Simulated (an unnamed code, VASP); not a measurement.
# CdSe: VASP beside the unnamed code, part 2 of 2

Aim: how closely do two programs agree when they are given the same cell, functional and k mesh?

VASP 6.6.1 and the unnamed code.

So far: Set-up; the unnamed code: band structure, r2SCAN0; VASP: band structure, r2SCAN0.

### 3. VASP: band structure, r2SCAN0 (continued)

Level of this step: r2SCAN0; plane waves and PAW (Cd, Se) (VASP).

Numbers of over 12 decimals in the logs are rounded to 6 here.

From OUTCAR (step 3):

```text
ion  position               nearest neighbor table
   1  0.000  0.000  0.000-   2 2.66   2 2.66   2 2.66   2 2.66
   2  0.750  0.750  0.750-   1 2.66   1 2.66   1 2.66   1 2.66

  LATTYP: Found a face centered cubic cell.
 ALAT       =     6.1405423972

 Subroutine GETGRP returns: Found 24 space group operations
 (whereof 24 operations were pure point group operations)

The static configuration has the point symmetry T_d .

 Found      8 irreducible k-points:

   k-points           NKPTS =      8   k-points in BZ     NKDIM =     64   number of bands    NBANDS=     15

   dimension x,y,z NGX =    28 NGY =   28 NGZ =   28
   dimension x,y,z NGXF=    56 NGYF=   56 NGZF=   56

   ENCUT  =  400.0 eV  29.40 Ry    5.42 a.u.   7.08  7.08  7.08*2*pi/ulx,y,z

   NELECT =      18.0000    total number of electrons

 k-points in reciprocal lattice and weights: Automatic mesh
   0.00000000  0.00000000  0.00000000       0.016
   0.25000000  0.00000000  0.00000000       0.125
   0.50000000  0.00000000  0.00000000       0.062
   0.25000000  0.25000000  0.00000000       0.094
   0.50000000  0.25000000  0.00000000       0.375
  -0.25000000  0.25000000  0.00000000       0.188
   0.50000000  0.50000000  0.00000000       0.047
  -0.25000000  0.50000000  0.25000000       0.094

  exchange ACFDT corr.  =         0.00000000  see jH, gK, PRB 81, 115126

 average (electrostatic) potential at core
       1 -37.2344       2 -55.5984

 E-fermi :  -0.3254

 k-point     1 :       0.0000    0.0000    0.0000
  band No.  band energies     occupation
    ...
      5      -9.3501      2.00000
      6      -9.3501      2.00000
      7      -0.4165      2.00000
      8      -0.4165      2.00000
      9      -0.4165      2.00000
     10       2.0144      0.00000
     11       7.6249      0.00000
     12       7.6249      0.00000
     13       7.6249      0.00000
     14      11.4774      0.00000
    ...

 k-point     2 :       0.2500    0.0000    0.0000
  band No.  band energies     occupation
    ...
      5      -9.3490      2.00000
      6      -9.3490      2.00000
      7      -3.1385      2.00000
      8      -0.8279      2.00000
      9      -0.8279      2.00000
     10       3.7593      0.00000
     11       7.5197      0.00000
     12       8.1465      0.00000
     13       8.1465      0.00000
     14      11.7466      0.00000
    ...

 k-point     3 :       0.5000    0.0000    0.0000
  band No.  band energies     occupation
    ...
      5      -9.3316      2.00000
      6      -9.0337      2.00000
      7      -5.0030      2.00000
      8      -1.1916      2.00000
      9      -1.1916      2.00000
     10       3.9021      0.00000
     11       8.0634      0.00000
     12       8.0634      0.00000
     13       8.9266      0.00000
     14      11.7148      0.00000
    ...

  energy-cutoff  :      400.00
  volume of cell :       57.88
      direct lattice vectors                 reciprocal lattice vectors
     0.000000000  3.070271199  3.070271199    -0.162852063  0.162852063  0.162852063
     3.070271199  0.000000000  3.070271199     0.162852063 -0.162852063  0.162852063
     3.070271199  3.070271199  0.000000000     0.162852063  0.162852063 -0.162852063

 POSITION                                       TOTAL-FORCE (eV/Angst)
 -----------------------------------------------------------------------------------
      0.00000      0.00000      0.00000         0.000000      0.000000      0.000000
      4.60541      4.60541      4.60541        -0.000000     -0.000000     -0.000000
 -----------------------------------------------------------------------------------
    total drift:                               -0.000200     -0.000171     -0.000127

  FREE ENERGIE OF THE ION-ELECTRON SYSTEM (eV)
  ---------------------------------------------------
  free  energy   TOTEN  =       -30.3879020034 eV

  energy  without entropy=      -30.3879020034  energy(sigma->0) =      -30.38790200

 total charge
# of ion       s       p       d       tot
------------------------------------------
    1        0.393   0.291   9.604  10.288
    2        1.443   2.486   0.018   3.947
--------------------------------------------------
tot          1.836   2.777   9.622  14.235

[... 3 further parts left out ...]
```

Spin-orbit coupling is off here; it would split degenerate levels, and it lifts a valence top of Se p states by about 0.1 eV.

### 4. Differences

Known differences besides the PAW data sets themselves: exact exchange at q = 0 is treated differently, which shows on coarse meshes; VASP keeps PBE cores, the unnamed code makes them for the functional; the data sets hold 36 valence electrons in the unnamed code (default PAW (the set named soft_2) files) and 18 in VASP; the cutoff is 500 eV in the unnamed code and 400 eV in VASP; VASP takes a coarser grid for exact exchange (PRECFOCK = Fast). Total energies have different zeros and are not compared.

Both answers:

| quantity | unnamed code | VASP | difference |
| --- | --- | --- | --- |
| gap over the path points (eV) | 2.421 | 2.431 | -0.010 |

Levels at points of the path, from each program's valence-band top (eV; 4 filled, then empty):

| k (reciprocal lattice) | unnamed code | VASP |
| --- | --- | --- |
| 0.000 0.000 0.000 | -9.03 0.00 0.00 0.00 2.42 8.03 8.03 | -8.93 0.00 0.00 0.00 2.43 8.04 8.04 |
| 0.500 0.000 0.500 | -8.61 -4.27 -1.92 -1.92 4.84 5.66 11.23 | -8.53 -4.27 -1.93 -1.93 4.86 5.67 11.27 |
| 0.500 0.200 0.700 | -8.51 -4.12 -2.32 -2.23 6.55 6.94 9.08 | -8.43 -4.12 -2.32 -2.22 6.56 6.94 9.09 |
| 0.400 0.350 0.750 | -8.54 -4.15 -2.63 -1.62 5.64 7.12 10.05 | -8.45 -4.15 -2.63 -1.63 5.65 7.13 10.07 |
| 0.150 0.150 0.300 | -9.01 -2.43 -0.97 -0.27 4.55 7.47 8.55 | -8.92 -2.43 -0.96 -0.27 4.55 7.48 8.56 |
| 0.200 0.200 0.200 | -9.03 -2.08 -0.29 -0.29 3.92 7.73 8.46 | -8.93 -2.08 -0.29 -0.29 3.92 7.75 8.47 |
| 0.550 0.400 0.550 | -8.65 -4.43 -1.56 -0.99 5.18 7.62 9.02 | -8.57 -4.44 -1.56 -0.99 5.19 7.64 9.03 |
| 0.600 0.250 0.650 | -8.54 -4.15 -2.63 -1.62 5.64 7.12 10.05 | -8.45 -4.15 -2.63 -1.63 5.65 7.13 10.07 |
| 0.500 0.250 0.750 | -8.50 -4.11 -2.37 -2.26 6.94 7.15 8.58 | -8.42 -4.11 -2.36 -2.25 6.95 7.15 8.59 |
| 0.500 0.500 0.500 | -8.70 -4.58 -0.77 -0.77 4.31 8.47 8.47 | -8.62 -4.59 -0.78 -0.78 4.32 8.48 8.48 |

Among the levels compared (up to four filled and three empty ones at each point), filled levels agree within 92 meV and empty ones within 36 meV.

### 5. What came out

| Item | Value |
| --- | --- |
| difference in gap over the path points (band structure, r2SCAN0) | -0.0096 eV |

The difference in gap over the path points is -0.0096 eV (band structure, r2SCAN0), within the 0.08 eV picked in this series as the mark of a large difference. How closely two codes agree says nothing of how well the functional describes the real material.

Measured cost of the runs behind these results (SCF and bands, r2SCAN0, CdSe, 2 atoms, k-mesh 4×4×4), on shared hosts:

| program | cutoff | hardware | wall time |
| --- | --- | --- | --- |
| VASP | 400 eV | 4 MPI ranks of Intel Xeon 6975P-C (Granite Rapids) | not given |
| unnamed code | 500 eV | 4 threads of Arm Neoverse V2 | 26 s |

[Lines on the potential files, build, host, timing and source positions are cut from VASP's logs without a mark.]

[Logs are printed without paths, hosts, clocks, repeated set-up lines and the standing remarks that a program may print on its own settings, such as how far it seeks lower states.]

[Hosts, paths, dates, database ids (printed as entryN), source tags and the programs' standing remarks are cut or masked in the printed files.]
